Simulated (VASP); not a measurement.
CdSe (wurtzite): the band gap from VASP (plane waves, PAW) at several levels of theory. Gaps are without spin-orbit coupling. Each level names its cell: its own relaxed one, PBE's, or the starting one. A gap is the smallest over the k-mesh and a band path; hybrids may have named points in place of the path, and GW has the mesh alone.

```
level                    band gap (eV)  error against measurement (eV)
-----------------------  -------------  ------------------------------
LDA (own cell)                    0.48                           -1.25
PBE (own cell)                    0.53                           -1.20
PBEsol (own cell)                 0.53                           -1.20
AM05 (own cell)                   0.61                           -1.12
PBE-D4 (own cell)                 0.62                           -1.11
optB88-vdW (own cell)             0.41                           -1.32
rev-vdW-DF2 (own cell)            0.43                           -1.31
revTPSS (own cell)                0.80                           -0.93
SCAN (own cell)                   0.98                           -0.75
r2SCAN (own cell)                 1.08                           -0.65
r2SCAN+rVV10 (own cell)           1.06                           -0.67
HSE06 (PBE cell)                  1.47                           -0.26
```

Measured: 1.73 eV (as given by Abedi et al., (2022), arXiv:2211.14644).

The cell of the LDA (own cell) run:

Space group P6₃mc (No. 186); a = b = 4.2624 Å, c = 6.9516 Å, α = β = 90.00°, γ = 120.00°

```json
[
 {"atom": "Cd", "site": "2b", "symmetry": "3m.", "x": "0.3333", "y": "0.6667", "z": "0.0000"},
 {"atom": "Se", "site": "2b", "symmetry": "3m.", "x": "0.3333", "y": "0.6667", "z": "0.3760"}
]
```

Only levels that ran to the end are used. Left out are those held back, those with too coarse a band path, GW runs whose mesh misses a band edge, hybrids' fits of cells that aren't cubic and levels without matching references; a question may draw on a part of the rest.

The compound is CdSe in the wurtzite structure.
